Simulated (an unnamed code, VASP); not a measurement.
# Cross-check of HfS2 between VASP and the unnamed code, part 2 of 2

Aim: how closely do two programs agree when they are given the same cell, functional and k mesh? The cell is taken from a series of runs on this material, whose earlier steps may have relaxed, scaled, displaced or heated it; both programs get it as it stands.

VASP 6.6.1 and the unnamed code.

So far: Set-up; VASP: zone-centre phonons, PBE with D3(BJ).

## 3. The unnamed code: zone-centre phonons, PBE with D3(BJ)

Level of this step: the unnamed code beside VASP: Kohn-Sham DFT, plane waves, PBE with D3(BJ) (unnamed code).

The unnamed code runs on its PAW soft_1 files.

The same cell, functional and mesh now go to the unnamed code, which takes its cutoff from its data sets.

input.yaml reads:

```yaml
crystal:
  lattice:
    - [3.7138471488, 0.0, 0.0]
    - [-1.8569235744, 3.2162859766, 0.0]
    - [0.0, 0.0, 5.6970010285]
  atoms:
    - { symbol: S, position: [0.6666666667, 0.3333333333, 0.7531194441] }
    - { symbol: S, position: [0.3333333333, 0.6666666667, 0.2468805559] }
    - { symbol: Hf, position: [0.0, 0.0, 0.0] }
kpoints:
  mp_grid: { grid: [12, 12, 8] }
hamiltonian:
  xc: pbe
  dispersion: d3bj
  pseudopotentials: { kind: paw, paw: { folder: soft_1 } }
scf:
  occupations: { method: fixed }
output:
  eigenvalues: true
phonons:
  method: dfpt
  dielectric: true
  rigid_motions: translations
```

Run with:

```bash
$ dft run input.yaml --threads 4 --pin off --max-ram 10240MiB --backend cpu --events-out ev --progress --plain --runs-dir out
```

Numbers of over 12 decimals in the logs are rounded to 6 here.

The program printed:

```text
Engine: dft, aarch64-unknown-linux-gnu
Pseudopotentials: kind: paw
Pseudopotential: S, paw, valence charge 6, recommended cutoff 420 eV (normal), soft_1/S.paw
Pseudopotential: Hf, paw, valence charge 26, recommended cutoff 420 eV (normal), soft_1/Hf.paw
Functional definition: PBE
  parameter kappa = 0.804
  parameter beta = 0.066725
  exchange = pbe_x(kappa = kappa, mu = beta*pi^2/3)
  correlation = pbe_c(beta = beta)
Crystal: 3 atoms, lattice volume = 68.050 Å³
Basis set: ecut = 420 eV, 1339 PW (Γ), exchange–correlation on 50×50×80 points (8 copies of the dense FFT grid, shifted against one another)
Bands: 23, of which v1, the nominal top of the filled ones, is band 19 counted from 1 (18 counted from 0)
Symmetry: 12 space group operations
k-points: 320 of 1152 (irreducible under 2 space group operations, time reversal used)
Non-local potential: S, projectors of the file, l = 0: 2, l = 1: 2, l = 2: 1
Non-local potential: Hf, projectors of the file, l = 0: 3, l = 1: 2, l = 2: 2, l = 3: 3
PAW form: soft (Blöchl's): semilocal exchange-correlation on the pseudo side does not see the compensation charge
PAW one-centre angular grid: S, 110 points (default); XC on 64 Gauss nodes
PAW one-centre angular grid: Hf, 590 points (default); XC on 64 Gauss nodes
Initial density: superposition of atomic densities (chi_scale 0.1, normalization cell, long waves kept (reshape's long-wave potential 0.05 eV rms))
Initial wavefunctions: pseudopotential atomic-orbital guess
Functional: x = pbe(κ = 0.804, μ = 0.219515), c = pbe(β = 0.066725)
SCF iter   1: F=—  HF=-17533.149283 eV  |F-HF|=—  |Δ(HF+E_count)|=         —  Δρ=5.55e-2  dr2=5.27e0  ethr=3.10e-3  ⟨swp⟩=4.8  Hψ=28907  notcnv=0  defer=552
preconditioner: auto → Resta (q_TF=auto, 2.476 Å⁻¹)  ε∞=5.0  [insulator: Δε(μ)=0.581 eV  Ē_g=12.290 eV  n_scr=22 (ndim 8)  ℏωp=24.7 eV  f_vac=0.021  ε∞_Penn≈5.0]
SCF iter   2: F=—  HF=-17532.109063 eV  |F-HF|=—  |Δ(HF+E_count)|=    1.04e0  Δρ=2.34e-2  dr2=5.74e-1  ethr=3.10e-3  ⟨swp⟩=3.0  Hψ=15876  notcnv=0  defer=556
SCF iter   3: F=—  HF=-17531.966626 eV  |F-HF|=—  |Δ(HF+E_count)|=   1.42e-1  Δρ=1.10e-2  dr2=1.08e-1  ethr=1.51e-3  ⟨swp⟩=2.0  Hψ=12822  notcnv=0  defer=612
SCF iter   4: F=—  HF=-17531.946108 eV  |F-HF|=—  |Δ(HF+E_count)|=   2.05e-2  Δρ=5.23e-3  dr2=1.78e-2  ethr=2.85e-4  ⟨swp⟩=2.0  Hψ=14113  notcnv=0  defer=620
SCF iter   5: F=—  HF=-17531.948452 eV  |F-HF|=—  |Δ(HF+E_count)|=   2.34e-3  Δρ=1.69e-3  dr2=2.18e-3  ethr=4.67e-5  ⟨swp⟩=2.0  Hψ=12729  notcnv=0  defer=635
SCF iter   6: F=—  HF=-17531.949727 eV  |F-HF|=—  |Δ(HF+E_count)|=   1.27e-3  Δρ=4.09e-4  dr2=1.45e-4  ethr=5.73e-6  ⟨swp⟩=2.0  Hψ=12805  notcnv=0  defer=635
SCF iter   7: F=—  HF=-17531.949991 eV  |F-HF|=—  |Δ(HF+E_count)|=   2.64e-4  Δρ=1.20e-4  dr2=1.83e-5  ethr=3.80e-7  ⟨swp⟩=2.0  Hψ=13556  notcnv=0  defer=497
SCF iter   8: F=—  HF=-17531.950025 eV  |F-HF|=—  |Δ(HF+E_count)|=   3.41e-5  Δρ=2.93e-5  dr2=6.50e-7  ethr=4.82e-8  ⟨swp⟩=2.0  Hψ=12162  notcnv=0  defer=316
SCF iter   9: F=—  HF=-17531.950028 eV  |F-HF|=—  |Δ(HF+E_count)|=   2.74e-6  Δρ=8.57e-6  dr2=7.35e-8  ethr=1.71e-9  ⟨swp⟩=2.8  Hψ=15657  notcnv=0  defer=172
SCF iter  10: F=—  HF=-17531.950028 eV  |F-HF|=—  |Δ(HF+E_count)|=   1.72e-7  Δρ=2.78e-6  dr2=9.98e-9  ethr=1.93e-10  ⟨swp⟩=2.0  Hψ=12593  notcnv=0  defer=175
SCF iter  11: F=—  HF=-17531.950028 eV  |F-HF|=—  |Δ(HF+E_count)|=   8.83e-9  Δρ=1.26e-6  dr2=2.16e-9  ethr=2.63e-11  ⟨swp⟩=2.0  Hψ=12160  notcnv=0  defer=175
SCF iter  12: F=-17531.950028 eV  HF=-17531.950028 eV  |F-HF|=3.27e-11  |Δ(HF+E_count)|=  1.42e-10  Δρ=2.90e-7  dr2=7.66e-11  ethr=1.00e-12  ⟨swp⟩=10.4  Hψ=54990  notcnv=0
SCF 1 converged in 12 iterations: F = -17531.950028 eV  dr2 = 7.66e-11
  greatest PAW one-centre occupation: 0.999 electrons in one spin orbital (limit 2), on the Hf atom at site 2 (counted from 0), in its partial waves of l = 0
DFPT response loops at Γ: preconditioner auto → Resta (q_TF=auto, 2.476 Å⁻¹)  ε∞=7.7 (no band partly filled); β = 1.00, the filter's whole step (`scf.mixing.beta` (0.50) is not read by the response loops at its default; to damp them type it under 1.00, their step now; it binds the ground state too); Broyden in place of MSR1
── the response to a field inside a basis, on 12×12×8 k-points: an SCF that follows is theirs, and a resumed run solves both again ──
Bands: 20, of which v1, the nominal top of the filled ones, is band 19 counted from 1 (18 counted from 0)
k-points: 312 of 1152 (irreducible under 4 space group operations)
Initial density: handed on by an earlier stage of this run
Initial wavefunctions: pseudopotential atomic-orbital guess (no wavefunctions were taken with the density)
Eigensolver: Dense (312 Hₖ)
SCF iter   1: F=—  HF=-17531.945559 eV  |F-HF|=—  |Δ(HF+E_count)|=         —  Δρ=1.03e-4  dr2=1.07e-6  ethr=1.00e-1
preconditioner: auto → Resta (q_TF=auto, 2.476 Å⁻¹)  ε∞=7.0  [insulator: Δε(μ)=1.091 eV  Ē_g=10.103 eV  n_scr=22 (ndim 8)  ℏωp=24.7 eV  f_vac=0.056  ε∞_Penn≈7.0]
SCF iter   2: F=—  HF=-17531.945558 eV  |F-HF|=—  |Δ(HF+E_count)|=   9.83e-7  Δρ=6.96e-5  dr2=1.56e-6  ethr=2.81e-9
SCF iter   3: F=—  HF=-17531.945558 eV  |F-HF|=—  |Δ(HF+E_count)|=   1.46e-7  Δρ=3.58e-5  dr2=2.25e-7  ethr=2.81e-9
SCF iter   4: F=-17531.945559 eV  HF=-17531.945559 eV  |F-HF|=2.42e-8  |Δ(HF+E_count)|=   1.97e-7  Δρ=1.35e-5  dr2=3.99e-8  ethr=5.93e-10
SCF 1 converged in 4 iterations: F = -17531.945559 eV  dr2 = 3.99e-8
DFPT response loops at Γ: preconditioner auto → Resta (q_TF=auto, 2.476 Å⁻¹)  ε∞=7.4 (no band partly filled); β = 1.00, the filter's whole step (`scf.mixing.beta` (0.50) is not read by the response loops at its default; to damp them type it under 1.00, their step now; it binds the ground state too); Broyden in place of MSR1
SCF converged after 12 iterations
Free energy (F): -17531.950028 eV
Harris-Foulkes:  -17531.950028 eV  (|F-HF|=3.27e-11)
Internal energy: -17531.950028 eV  (E = F + TS)
E sigma→0 (E₀):  -17531.950028 eV
Fermi energy:    8.527673 eV
--- Per-component energies (eV) ---
  E_band       = -240.240336
  E_kinetic    = 614.560923
  E_local      = -9311.576502  (includes V_loc(G=0)·N_el)
  E_nonlocal   = 129.795652
  E_hartree    = 4411.888686
  E_xc         = -443.369643
  E_vxc        = -418.863931  (∫ρ·V_xc dr)
  E_paw        = -8914.371393  (= ΣΔE_a)
  E_vpaw       = -77.934576  (= ΣTr[D̂ρ^β])
  E_aug_tail   = 0.000079  (compensation charges beyond the density's cutoff)
  E_ewald      = -4017.905311
  E_disp       = -0.972517  (pairwise vdW)
  E_smearing   = -0.000000  (= −TS)
  E_closure    = 0.000000  (closes the sum)
  Σ components = -17531.950028   (vs F -17531.950028, Δ=0.00e0)
--- Band table (eV; the first three rows and the last of 320) ---
  k-point 0: bands = [... 15 lower, 5.3716, 8.1077, 8.1077, 8.5277, 10.1870, 10.1870, 10.9732, 13.6010]
  k-point 1: bands = [... 15 lower, 5.3794, 8.0817, 8.0817, 8.2573, 10.1782, 10.1782, 11.0069, 13.6726]
  k-point 2: bands = [... 15 lower, 5.3986, 7.6273, 8.0199, 8.0199, 10.1569, 10.1569, 11.0496, 13.8554]
  k-point 319: bands = [... 15 lower, 5.5401, 6.0049, 6.5639, 7.1161, 10.7689, 11.1069, 12.0036, 13.6475]
--- Phonons (Γ-DFPT): 4 representative perturbations + reference, on 320 of 1152 k-points (Σ response iterations 16) ---
  k mesh reduced under 2 symmetry operations, with k and −k counted as one. Each operation leaves every solved perturbation unchanged. A smaller set is not considered because the run solves the response to a homogeneous field
  ASR residual: 4.848e-5 → 0.000e0 eV/Å²; symmetrization residual: 8.542e-5 eV/Å²
  pairwise dispersion correction: d3bj (s6 = 1.0, s8 = 0.7875, a1 = 0.4289, a2_bohr = 4.4407), with the weights of each atom's references fixed at the reference crystal's, and the forces and stress that the weights' published response gives there kept as a pressure on the atom's counted neighbours (hamiltonian.dispersion)
  ASR residual per site (eV/Å²): 4.85e-5 4.85e-5 4.85e-5
  Γ frequencies (cm⁻¹): 0.00 0.00 0.00 142.24 142.24 255.32 255.32 282.54 314.65
  ε∞ (high-frequency dielectric tensor):
        9.916736     0.000000     0.000000
        0.000000     9.916736     0.000000
        0.000000     0.000000     5.211699
  ε⁰ (static dielectric tensor: ions relaxed, cell fixed):
       44.205638     0.000000     0.000000
        0.000000    44.205638    -0.000000
        0.000000    -0.000000     5.918522
  ε⁰ − ε∞ (ionic part):
       34.288902     0.000000     0.000000
        0.000000    34.288902    -0.000000
        0.000000    -0.000000     0.706824
  softest optical mode at Γ: 142.24 cm⁻¹; the repairs (sum rule, projections) moved no ω² at Γ by more than (2.63 cm⁻¹)²
  Born effective charges Z* (e; rows j = field, columns β = displacement):
    site 0:
        -3.36371   -0.00000    0.00000
         0.00000   -3.36371   -0.00000
        -0.00000   -0.00000   -0.95931
    site 1:
        -3.36371    0.00000   -0.00000
         0.00000   -3.36371   -0.00000
         0.00000   -0.00000   -0.95931
    site 2:
         6.72741   -0.00000    0.00000
        -0.00000    6.72741    0.00000
         0.00000    0.00000    1.91862
  Z* charge neutrality: 2.271e-3 e pre-enforcement
  solved inside a basis spanned on kpoints, on 12×12×8 k-points, its susceptibility summed on 16×16×8: ε∞ is read to err by 3.5e-2, Z* by 3.6e-2 e (field_mesh: kpoints solves on kpoints); Z* is corrected for what the basis lacks
  optical modes at Γ without the LO–TO term, one row a degenerate level:
      ω (cm⁻¹)  modes    IR ((D/Å)²/amu)
        142.24      2            44.2682
        255.32      2             0.0000
        282.54      1             1.8003
        314.65      1             0.0000
  optical modes at Γ + LO–TO along q̂ = [1.0000, 0.0000, 0.0000]:
      ω (cm⁻¹)  modes    IR ((D/Å)²/amu)
        142.24      1            22.1341
        255.32      2             0.0000
[...]
optical modes at Γ + LO–TO along q̂ = [0.0000, 1.0000, 0.0000]:
      ω (cm⁻¹)  modes    IR ((D/Å)²/amu)
[...]
255.32      2             0.0000
        282.54      1             1.8003
        300.31      1            22.1341
        314.65      1             0.0000
  optical modes at Γ + LO–TO along q̂ = [0.0000, 0.0000, 1.0000]:
      ω (cm⁻¹)  modes    IR ((D/Å)²/amu)
        142.24      2            44.2682
        255.32      2             0.0000
        301.09      1             1.8003
        314.65      1             0.0000
```

Wall time 2.2 min (4 threads of Arm Neoverse V2, shared host); peak memory 2 GiB.

## 4. Differences

Known differences besides the potentials themselves: fixed occupations in the unnamed code, narrow Gaussian smearing in VASP; the data sets hold 38 valence electrons in the unnamed code (on its PAW soft_1 files) and 22 in VASP; the cutoff is 420 eV in the unnamed code and 500 eV in VASP; the unnamed code takes the dispersion share of the force constants at frozen C6 weights, VASP differentiates the full forces; VASP uses finite displacements, the unnamed code perturbation theory. Total energies have different zeros and are not compared.

The two programs side by side:

```csv
quantity,unnamed code,VASP,difference
optical mode 1 to 2 (cm⁻¹),142.2,139.4,+2.05 %
optical mode 3 to 4 (cm⁻¹),255.3,254.1,+0.48 %
optical mode 5 (cm⁻¹),282.5,282.7,-0.05 %
optical mode 6 (cm⁻¹),314.6,314.5,+0.03 %
```

Modes are paired by rising frequency, not by their patterns, so a pair may set unlike modes beside each other; they are those without the splitting of longitudinal modes.

## 5. Results

| Property | Result |
| --- | --- |
| r.m.s. difference of the optical zone-centre modes, each program's sorted by frequency (zone-centre phonons, PBE with D3(BJ)) | 1.8 cm⁻¹ |
| difference in optical mode 1 to 2 (zone-centre phonons, PBE with D3(BJ)) | +2.1 % |

**Reading.** The r.m.s. difference of the optical zone-centre modes, each program's sorted by frequency is 1.8 cm⁻¹ (zone-centre phonons, PBE with D3(BJ)). The data sets hold unlike numbers of valence electrons (38 in the unnamed code and 22 in VASP), so part of the differences may come from the potentials. Among the rows given in per cent, the largest difference of the zone-centre phonons, PBE with D3(BJ) pair is in optical mode 1 to 2, +2.1 %. Such differences can come from data sets, numerical settings and the points named under the comparisons, not from the functional's error against experiment.

[Lines on the potential files, build, host, timing and source positions are cut from VASP's logs without a mark.]

[Logs are printed without paths, hosts, clocks, repeated set-up lines and the standing remarks that a program may print on its own settings, such as how far it seeks lower states.]

[Hosts, paths, dates, database ids (printed as entryN), source tags and the programs' standing remarks are cut or masked in the printed files.]

[VASP runs that did not converge can be left out without a line of their own.]
